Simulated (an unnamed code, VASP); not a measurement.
# Cross-check of In2Pt (Damiaoite) between VASP and the unnamed code

Aim: how closely do two programs agree when they are given the same cell, functional and k mesh? The two relaxations start from unlike cells of this crystal (the structure described is the unnamed code's start), so only their ends are compared.

Main program and level: unnamed code; plane waves, with VASP 6.6.1 beside it; BLYP.

### 1. Starting point

It takes space group Fm-3m (No. 225, cubic). Conventional cell: a = 6.364 Å, b = 6.364 Å, c = 6.364 Å, α = 90.00°, β = 90.00°, γ = 90.00°. Nearest to In lie 4 Pt at 2.76 Å. Pt has 8 In at 2.76 Å nearest. Farther neighbours are not listed.

### 2. VASP: relaxation of cell and atoms, BLYP

The relaxed volume is the usual yardstick between codes: in a stiff, nearly cubic crystal its relative difference is about their pressure difference at one cell divided by the bulk modulus.

Lines of VASP's logs that name or quote its potential files are left out.

The input, INCAR:

```
SYSTEM = In2Pt
PREC = Accurate
ENCUT = 500
EDIFF = 1E-07
NELM = 120
ISMEAR = 0
SIGMA = 0.1
LREAL = .FALSE.
ALGO = Normal
GGA = B5
ALDAX = 1
AGGAX = 1
AGGAC = 1
ALDAC = 0
NBANDS = 24
LASPH = .TRUE.
LORBIT = 11
LWAVE = .FALSE.
LCHARG = .FALSE.
ISIF = 3
IBRION = 2
NSW = 80
EDIFFG = -0.005
GGA_COMPAT = .FALSE.
NELMIN = 4
KPAR = 2
```

The input, POSCAR:

```
In2Pt
1.0
    0.0000000000      3.3191278585      3.3191278585
    3.3191278585      0.0000000000      3.3191278585
    3.3191278585      3.3191278585      0.0000000000
In Pt
2 1
Direct
    0.2500000000      0.2500000000      0.2500000000
    0.7500000000      0.7500000000      0.7500000000
    0.0000000000      0.0000000000      0.0000000000
```

The input, KPOINTS:

```
Automatic mesh
0
Gamma
10 10 10
0 0 0
```

The projector-augmented-wave data sets are In_d and Pt (PBE family, release 64).

Command:

```bash
> mpirun -np 2 vasp_std
```

Numbers of over 12 decimals in the logs are rounded to 6 here.

Log:

```text
[banner, memory and clock lines left out]
running    2 mpi-ranks, on    1 nodes
 distrk:  each k-point on    1 cores,    2 groups
 distr:  one band on    1 cores,    1 groups

 POSCAR found type information on POSCAR InPt
 POSCAR found :  2 types and       3 ions
|                                                                             |
|               ----> ADVICE to this user running VASP <----                  |
|                                                                             |
|     You enforced a specific xc type in the INCAR file but a different       |
|     [... a line on the potential file left out ...]
|     I HOPE YOU KNOW WHAT YOU ARE DOING!                                     |
|                                                                             |

 LDA part: xc-table for (Slater(with rela. corr.)+VWN5), standard interpolation
 POSCAR, INCAR and KPOINTS ok, starting setup
 FFT: planning ... GRIDC
 FFT: planning ... GRID_SOFT
 FFT: planning ... GRID
 WAVECAR not read
 entering main loop
       N       E                     dE             d eps       ncg     rms          rms(c)
DAV:   1     0.320122563189E+03    0.32012E+03   -0.17295E+04  2256   0.190E+03
DAV:   2     0.174172448943E+02   -0.30271E+03   -0.29213E+03  2376   0.446E+02
DAV:   3    -0.972938620392E+01   -0.27147E+02   -0.26638E+02  2840   0.147E+02
DAV:   4    -0.105183572632E+02   -0.78897E+00   -0.78846E+00  2600   0.267E+01
DAV:   5    -0.105635167353E+02   -0.45159E-01   -0.45158E-01  3680   0.546E+00    0.652E+00
DAV:   6    -0.103046058865E+02    0.25891E+00   -0.65880E-01  2624   0.873E+00    0.263E+00
DAV:   7    -0.102456837230E+02    0.58922E-01   -0.10644E-01  3144   0.431E+00    0.140E+00
DAV:   8    -0.102329161643E+02    0.12768E-01   -0.43122E-02  2744   0.153E+00    0.396E-01
DAV:   9    -0.102327001732E+02    0.21599E-03   -0.49835E-03  2800   0.966E-01    0.127E-01
DAV:  10    -0.102328502530E+02   -0.15008E-03   -0.35259E-04  2616   0.217E-01    0.596E-02
DAV:  11    -0.102328745108E+02   -0.24258E-04   -0.45784E-05  2824   0.552E-02    0.149E-02
DAV:  12    -0.102328756121E+02   -0.11013E-05   -0.41423E-06  2936   0.140E-02    0.435E-03
DAV:  13    -0.102328751073E+02    0.50483E-06   -0.32509E-07  2432   0.417E-03    0.146E-03
DAV:  14    -0.102328750951E+02    0.12203E-07   -0.22092E-08  1720   0.161E-03
   1 F= -.10232875E+02 E0= -.10228652E+02  d E =-.102329E+02
 curvature:   0.00 expect dE= 0.000E+00 dE for cont linesearch  0.000E+00
 trial: gam= 0.00000 g(F)=  0.340E-48 g(S)=  0.490E-04 ort = 0.000E+00 (trialstep = 0.100E+01)
 search vector abs. value=  0.490E-04
 bond charge predicted
       N       E                     dE             d eps       ncg     rms          rms(c)
DAV:   1    -0.102339808473E+02   -0.11057E-02   -0.23915E-02  2592   0.223E+00    0.202E-01
DAV:   2    -0.102330188993E+02    0.96195E-03   -0.32141E-03  2600   0.694E-01    0.728E-02
DAV:   3    -0.102329029230E+02    0.11598E-03   -0.31084E-04  3000   0.255E-01    0.282E-02
DAV:   4    -0.102328844864E+02    0.18437E-04   -0.65664E-05  3112   0.113E-01    0.216E-02
DAV:   5    -0.102328846364E+02   -0.14991E-06   -0.17732E-06  2320   0.112E-02    0.189E-02
DAV:   6    -0.102328857145E+02   -0.10782E-05   -0.14473E-06  2032   0.736E-03    0.758E-03
DAV:   7    -0.102328866935E+02   -0.97894E-06   -0.37698E-07  2280   0.449E-03    0.144E-03
DAV:   8    -0.102328866554E+02    0.38045E-07   -0.16653E-08  1224   0.127E-03
   2 F= -.10232887E+02 E0= -.10228686E+02  d E =-.115603E-04
 trial-energy change:   -0.000012  1 .order   -0.000015   -0.000049    0.000020
 step:   0.6524(harm=  0.7105)  dis= 0.00000  next Energy=   -10.232890 (dE=-0.152E-04)
 reached required accuracy - stopping structural energy minimisation
```

From OUTCAR (step 2):

```text
ion  position               nearest neighbor table
   1  0.250  0.250  0.250-   3 2.87   3 2.87   3 2.87   3 2.87   2 3.32   2 3.32   2 3.32   2 3.32
                             2 3.32   2 3.32
   2  0.750  0.750  0.750-   3 2.87   3 2.87   3 2.87   3 2.87   1 3.32   1 3.32   1 3.32   1 3.32
                             1 3.32   1 3.32
   3  0.000  0.000  0.000-   2 2.87   2 2.87   2 2.87   1 2.87   2 2.87   1 2.87   1 2.87   1 2.87

  LATTYP: Found a face centered cubic cell.
 ALAT       =     6.6382557170

 Subroutine GETGRP returns: Found 48 space group operations
 (whereof 48 operations were pure point group operations)

The static configuration has the point symmetry O_h .

 Found     47 irreducible k-points:

   k-points           NKPTS =     47   k-points in BZ     NKDIM =     47   number of bands    NBANDS=     24

   dimension x,y,z NGX =    36 NGY =   36 NGZ =   36
   dimension x,y,z NGXF=    72 NGYF=   72 NGZF=   72

   ENCUT  =  500.0 eV  36.75 Ry    6.06 a.u.   8.56  8.56  8.56*2*pi/ulx,y,z

   NELECT =      36.0000    total number of electrons

 k-points in reciprocal lattice and weights: Automatic mesh
   0.00000000  0.00000000  0.00000000       0.001
   0.10000000  0.00000000  0.00000000       0.008
   0.20000000  0.00000000  0.00000000       0.008
   0.30000000  0.00000000  0.00000000       0.008
   0.40000000  0.00000000  0.00000000       0.008
   0.50000000  0.00000000  0.00000000       0.004
   0.10000000  0.10000000  0.00000000       0.006
   0.20000000  0.10000000  0.00000000       0.024
   0.30000000  0.10000000  0.00000000       0.024
[...]
-0.30000000  0.40000000  0.20000000       0.024
  -0.30000000  0.50000000  0.20000000       0.012

 average (electrostatic) potential at core
       1 -93.9056       2 -93.9056       3 -66.4934

 E-fermi :   7.5715

 k-point     1 :       0.0000    0.0000    0.0000
  band No.  band energies     occupation
    ...
     13       3.9052      2.00000
     14       3.9052      2.00000
     15       5.0598      2.00000
     16       5.0598      2.00000
     17       7.6029      0.65775
     18      11.5395      0.00000
     19      11.5395      0.00000
     20      11.5395      0.00000
     21      11.9838      0.00000
     22      11.9838      0.00000
    ...

 k-point     2 :       0.1000    0.0000    0.0000
  band No.  band energies     occupation
    ...
     12       3.7286      2.00000
     13       3.9467      2.00000
     14       3.9467      2.00000
     15       5.0414      2.00000
     16       5.0414      2.00000
     17       7.6973      0.07520
     18      10.0707      0.00000
     19      10.9834      0.00000
     20      10.9834      0.00000
     21      12.1052      0.00000
    ...

 k-point     3 :       0.2000    0.0000    0.0000
  band No.  band energies     occupation
    ...
     13       4.0527      2.00000
     14       4.0527      2.00000
     15       5.0050      2.00000
     16       5.0050      2.00000
     17       7.3133      1.99974
     18       9.1730      0.00000
     19      10.2730      0.00000
     20      10.2730      0.00000
     21      11.8598      0.00000
     22      12.3655      0.00000
    ...

  Total        0.0129789      0.0129789      0.0129789      0.0000000     -0.0000000      0.0000000
  in kB        0.2847821      0.2847821      0.2847821      0.0000000     -0.0000000      0.0000000
  external PRESSURE =       0.2847821 kB  Pullay stress =       0.0000000 kB

  energy-cutoff  :      500.00
  volume of cell :       73.02
      direct lattice vectors                 reciprocal lattice vectors
     0.000000000  3.317427577  3.317427577    -0.150719191  0.150719191  0.150719191
     3.317427577  0.000000000  3.317427577     0.150719191 -0.150719191  0.150719191
     3.317427577  3.317427577  0.000000000     0.150719191  0.150719191 -0.150719191

 POSITION                                       TOTAL-FORCE (eV/Angst)
 -----------------------------------------------------------------------------------
      1.65871      1.65871      1.65871         0.000000      0.000000      0.000000
      4.97614      4.97614      4.97614        -0.000000     -0.000000     -0.000000
      6.63486      6.63486      6.63486         0.000000      0.000000     -0.000000
 -----------------------------------------------------------------------------------
    total drift:                                0.000000      0.000000      0.000000

  FREE ENERGIE OF THE ION-ELECTRON SYSTEM (eV)
  ---------------------------------------------------
  free  energy   TOTEN  =       -10.2328866554 eV

  energy  without entropy=      -10.2244857611  energy(sigma->0) =      -10.22868621

 reached required accuracy - stopping structural energy minimisation

 total charge
# of ion       s       p       d       tot
------------------------------------------
    1        0.893   0.594   9.884  11.371
    2        0.893   0.594   9.884  11.371
    3        0.700   0.397   8.183   9.280
--------------------------------------------------
tot          2.487   1.585  27.950  32.022

[... 3 further parts left out ...]
```

CONTCAR:

```
In2Pt
   1.00000000000000
     0.0000000000000000    3.3174275774325230    3.3174275774325230
     3.3174275774325230    0.0000000000000000    3.3174275774325230
     3.3174275774325230    3.3174275774325230    0.0000000000000000
  In              Pt
     2     1
Direct
     0.2500000000000000    0.2500000000000000    0.2500000000000000
     0.7500000000000000    0.7500000000000000    0.7500000000000000
     1.0000000000000000    1.0000000000000000    1.0000000000000000
```

The run keeps the 48 symmetry operations of its start, so it cannot find a distortion of lower symmetry.

### 3. The unnamed code: relaxation of cell and atoms, BLYP

The unnamed code runs on its default PAW (the set named soft_2) files.

Its own start cell and the same functional (in two slightly different forms), mesh and smearing now go to the unnamed code, which takes its cutoff from its data sets.

The input, input.yaml:

```yaml
crystal:
  lattice:
    - [0.0, 3.182, 3.182]
    - [3.182, 0.0, 3.182]
    - [3.182, 3.182, 0.0]
  atoms:
    - { symbol: In, position: [0.25, 0.25, 0.25] }
    - { symbol: In, position: [0.75, 0.75, 0.75] }
    - { symbol: Pt, position: [0.0, 0.0, 0.0] }
kpoints:
  mp_grid: { grid: [10, 10, 10] }
hamiltonian:
  xc: blyp
scf:
  occupations: { method: gaussian, width: 0.1 }
output:
  forces: true
  stress: true
  eigenvalues: true
relax:
  adjacent_minimum: "off"
  f_tol: 0.005
  max_steps: 60
  cell: { stress_tol: 0.03 }
```

Command:

```bash
> dft run input.yaml --threads 4 --pin off --max-ram 8192MiB --backend cpu --events-out ev --progress --plain --runs-dir out
```

Log:

```text
Engine: dft, aarch64-unknown-linux-gnu
Pseudopotentials: kind: paw
Pseudopotential: In, paw, valence charge 13, recommended cutoff 420 eV (normal), In.paw
Pseudopotential: Pt, paw, valence charge 18, recommended cutoff 420 eV (normal), Pt.paw
Functional definition: BLYP
  parameter beta = 0.0042
  parameter a = 0.04918
  parameter b = 0.132
  parameter c = 0.2533
  parameter d = 0.349
  exchange = b88_x(beta = beta)
  correlation = lyp_c(a = a, b = b, c = c, d = d)
Crystal: 3 atoms, lattice volume = 64.436 Å³
Basis set: ecut = 420 eV, 1243 PW (Γ), exchange–correlation on 64×64×64 points (8 copies of the dense FFT grid, shifted against one another)
Bands: 27, of which v1, the nominal top of the filled ones, is band 22 counted from 1 (21 counted from 0)
Symmetry: 48 space group operations
Space group: Fm-3m (ITA 225), of the structure as read, at distance tolerance 4.0e-5 Å
k-points: 47 of 1000
Non-local potential: In, projectors of the file, l = 0: 2, l = 1: 2, l = 2: 2, l = 3: 2
Non-local potential: Pt, projectors of the file, l = 0: 3, l = 1: 2, l = 2: 2, l = 3: 1
PAW form: soft (Blöchl's): semilocal exchange-correlation on the pseudo side does not see the compensation charge
PAW frozen core: In, regenerated for the run's functional, and the local potential with it (the file was generated under x = pbe(κ = 0.804, μ = 0.219515), c = pbe(β = 0.066725))
PAW frozen core: Pt, regenerated for the run's functional, and the local potential with it (the file was generated under x = pbe(κ = 0.804, μ = 0.219515), c = pbe(β = 0.066725))
PAW one-centre angular grid: In, 590 points (default); XC on 64 Gauss nodes
PAW one-centre angular grid: Pt, 590 points (default); XC on 64 Gauss nodes
Initial density: superposition of atomic densities (neutral atoms: chi_scale 0, normalization atom), corrected by the library's trained network
Initial wavefunctions: pseudopotential atomic-orbital guess
Functional: x = b88, c = lyp
SCF iter   1: F=—  HF=-23777.918004 eV  |F-HF|=—  |Δ(HF+E_count)|=         —  Δρ=7.05e-3  dr2=3.52e-2  ethr=1.77e-3  ⟨swp⟩=6.0  Hψ=5226  notcnv=0
preconditioner: auto → LDOS  [metal: Δε(μ)=0.072 eV  Ē_g=14.234 eV  σ=0.100 eV  W_gap=0.38  n_scr=14 (ndim 8)  ℏωp=27.8 eV  f_vac=0.035  D(μ)=1.17/eV (n_scr^D=8)  β→1.0]
SCF iter   2: F=—  HF=-23777.914842 eV  |F-HF|=—  |Δ(HF+E_count)|=   3.16e-3  Δρ=3.50e-3  dr2=8.43e-3  ethr=8.01e-5  ⟨swp⟩=2.0  Hψ=2053  notcnv=0  defer=14
SCF iter   3: F=—  HF=-23777.913474 eV  |F-HF|=—  |Δ(HF+E_count)|=   1.37e-3  Δρ=1.30e-3  dr2=1.31e-3  ethr=1.91e-5  ⟨swp⟩=2.0  Hψ=2203  notcnv=0  defer=14
SCF iter   4: F=—  HF=-23777.913253 eV  |F-HF|=—  |Δ(HF+E_count)|=   2.20e-4  Δρ=3.34e-4  dr2=8.67e-5  ethr=2.97e-6  ⟨swp⟩=2.0  Hψ=1444  notcnv=0  defer=14
SCF iter   5: F=—  HF=-23777.913230 eV  |F-HF|=—  |Δ(HF+E_count)|=   2.29e-5  Δρ=4.64e-5  dr2=1.79e-6  ethr=1.97e-7  ⟨swp⟩=2.7  Hψ=1987  notcnv=0  defer=14
SCF iter   6: F=-23777.913230 eV  HF=-23777.913230 eV  |F-HF|=1.26e-8  |Δ(HF+E_count)|=   3.40e-7  Δρ=5.82e-6  dr2=9.05e-9  ethr=2.27e-10  ⟨swp⟩=5.7  Hψ=6424  notcnv=0
the search or the solves at the SCF's close seem to have found levels that the self-consistency loop had missed (the run counts 1). By its estimate they hold under 1e-12 electrons; where the run keeps them, the occupations were computed again with them
SCF 1 converged in 6 iterations: F = -23777.913230 eV  dr2 = 9.05e-9
  greatest PAW one-centre occupation: 1.000 electrons in one spin orbital (limit 2), on the Pt atom at site 2 (counted from 0), in its partial waves of l = 0
relax step   1: F+E_penalty+E_count = -23777.91323005 eV  Δ(F+E_penalty+E_count) = +0.000e0 eV  max|allowed force component| = 2.159e-17 eV/Å  Δτ_max = 0.0000 Å  P = +11.589 GPa  Ω = 64.436 Å³  (6 SCF iters, dr2 threshold 1.00e-7 eV, accepted)
[...]
relax step   2: F+E_penalty+E_count = -23778.16811847 eV  Δ(F+E_penalty+E_count) = -2.549e-1 eV  max|allowed force component| = 9.252e-17 eV/Å  Δτ_max = 0.0000 Å  P = -1.052 GPa  Ω = 74.327 Å³  energy of the carried Pulay correction = -2.947e-3 eV  (6 SCF iters, dr2 threshold 3.00e-7 eV, accepted)
[...]
relax step   3: F+E_penalty+E_count = -23778.17273022 eV  Δ(F+E_penalty+E_count) = -4.612e-3 eV  max|allowed force component| = 1.496e-16 eV/Å  Δτ_max = 0.0000 Å  P = -0.414 GPa  Ω = 73.390 Å³  energy of the carried Pulay correction = -2.686e-3 eV  (5 SCF iters, dr2 threshold 3.00e-7 eV, accepted)
[...]
relax step   4: F+E_penalty+E_count = -23778.17356323 eV  Δ(F+E_penalty+E_count) = -8.330e-4 eV  max|allowed force component| = 1.542e-16 eV/Å  Δτ_max = 0.0000 Å  P = +0.010 GPa  Ω = 72.858 Å³  energy of the carried Pulay correction = -2.536e-3 eV  (4 SCF iters, dr2 threshold 3.00e-7 eV, accepted)
[...]
relax step   5: F+E_penalty+E_count = -23778.17553542 eV  Δ(F+E_penalty+E_count) = -1.972e-3 eV  max|allowed force component| = 1.249e-16 eV/Å  Δτ_max = 0.0000 Å  P = -0.004 GPa  Ω = 72.858 Å³  stress off target by 3.93e-3 GPa  SCF on the basis re-selected at this cell (its energy is not comparable with the rows above)  (7 SCF iters)
basis re-selected at this cell: Δ(F+E_penalty+E_count) = -1.972e-3 eV, ΔP = -0.014 GPa vs the last step (what re-selecting the basis moved, of the pressure what is left beyond the Pulay correction that the steps carried, after the strain that the cell walked since its last selection, with what the two solves' SCF thresholds leave and, on support functions, any second-order correction that the steps lacked; it is no m [...]
SCF converged after 7 iterations
Free energy (F): -23778.175535 eV
Harris-Foulkes:  -23778.175535 eV  (|F-HF|=7.28e-12)
Internal energy: -23778.167022 eV  (E = F + TS)
E sigma→0 (E₀):  -23778.171279 eV
Entropy (-TS):   -0.008514 eV (-2.838 meV/atom)
Fermi energy:    12.033948 eV
--- Per-component energies (eV) ---
  E_band       = -322.528286
  E_kinetic    = 1124.379879
  E_local      = -4617.014452  (includes V_loc(G=0)·N_el)
  E_nonlocal   = 928.379849
  E_hartree    = 1810.903056
  E_xc         = -684.627916
  E_vxc        = -492.599635  (∫ρ·V_xc dr)
  E_paw        = -17828.786418  (= ΣΔE_a)
  E_vpaw       = -887.480280  (= ΣTr[D̂ρ^β])
  E_aug_tail   = 0.000234  (compensation charges beyond the density's cutoff)
  E_ewald      = -4511.162454
  E_core_change = -0.238800  (= ΣΔE_core)
  E_smearing   = -0.008514  (= −TS)
  E_closure    = -0.000000  (closes the sum)
  Σ components = -23778.175535   (vs F -23778.175535, Δ=0.00e0)
--- Forces (eV/Å), atoms counted from 1 ---
  atom   1  In     0.00000000     0.00000000     0.00000000
  atom   2  In    -0.00000000    -0.00000000    -0.00000000
  atom   3  Pt    -0.00000000     0.00000000    -0.00000000
  max |Σ_I F_I| component: 1.50e-17 eV/Å
--- Stress (GPa, compression-positive) ---
       -0.003931       0.000000       0.000000
        0.000000      -0.003931       0.000000
        0.000000       0.000000      -0.003931
  P = ⅓ Tr σ = -0.0039 GPa (-0.039 kbar)
--- Band table (eV; the first three rows and the last of 47) ---
  k-point 0: bands = [... 18 lower, 9.5233, 9.5233, 12.0461, 16.0107, 16.0107, 16.0107, 16.4544, 16.4544, ... 1 higher]
  k-point 1: bands = [... 18 lower, 9.5050, 9.5050, 12.1432, 14.5341, 15.4537, 15.4537, 16.5622, 16.8124, ... 1 higher]
  k-point 2: bands = [... 18 lower, 9.4686, 9.4686, 11.7689, 13.6261, 14.7426, 14.7426, 16.3202, 16.8382, ... 1 higher]
  k-point 46: bands = [... 18 lower, 9.3351, 9.5947, 9.6287, 10.0047, 11.2065, 15.1801, 17.1579, 17.2326, ... 1 higher]
--- Relaxed structure (4 steps of the walk, 4 accepted, 1 SCFs on fresh bases) ---
  F+E_penalty+E_count = -23778.17553542 eV   max|allowed force component| = 1.249e-16 eV/Å   (the final SCF, on the basis selected at the relaxed cell)
  cell:  # Å, volume = 72.8580 Å³
    - [0, 3.314992, 3.314992]
    - [3.314992, 0, 3.314992]
    - [3.314992, 3.314992, 0]
  atoms:
    - { symbol: In, position: [0.25, 0.25, 0.25] }
    - { symbol: In, position: [0.750000, 0.750000, 0.750000] }
    - { symbol: Pt, position: [0, 0, 0] }
```

Elapsed: 11 s, on 4 threads of Arm Neoverse N1, shared host; peak memory 0.44 GiB.

### 4. Comparison

Known differences besides the potentials themselves: the data sets hold 44 valence electrons in the unnamed code (on its default PAW (the set named soft_2) files) and 36 in VASP; the cutoff is 420 eV in the unnamed code and 500 eV in VASP; the unnamed code makes its cores anew for this functional, VASP keeps those of its PBE data sets; VASP's log shows a relativistic correction to its local exchange, the unnamed code's none; the unnamed code adds a Pulay correction to the stress that steers its cell, VASP none. Total energies have different zeros and are not compared.

The two programs side by side:

```tsv
quantity	unnamed code	VASP	difference
volume (Å³)	72.86	73.02	-0.22 %
edge a after relaxation, in the typed setting (Å)	4.688	4.692	-0.07 %
```

### 5. Summary of results

```yaml
difference_in_volume_relaxation_of_cell_and_atoms_blyp: -0.22 %
```

In words: The difference in volume is -0.22 % (relaxation of cell and atoms, BLYP), within the 1.2 % picked in this series as the mark of a large difference, as far as the stopping tolerances let one tell. The data sets hold unlike numbers of valence electrons (44 in the unnamed code and 36 in VASP), so part of the differences may come from the potentials. 3 further pairs of this series are not shown here. How closely two codes agree says nothing of how well the functional describes the real material.

[Lines on the potential files, build, host, timing and source positions are cut from VASP's logs without a mark.]

[Logs are printed without paths, hosts, clocks, repeated set-up lines and the standing remarks that a program may print on its own settings, such as how far it seeks lower states.]

[Hosts, paths, dates, database ids (printed as entryN), source tags and the programs' standing remarks are cut or masked in the printed files.]

[VASP runs that did not converge can be left out without a line of their own.]
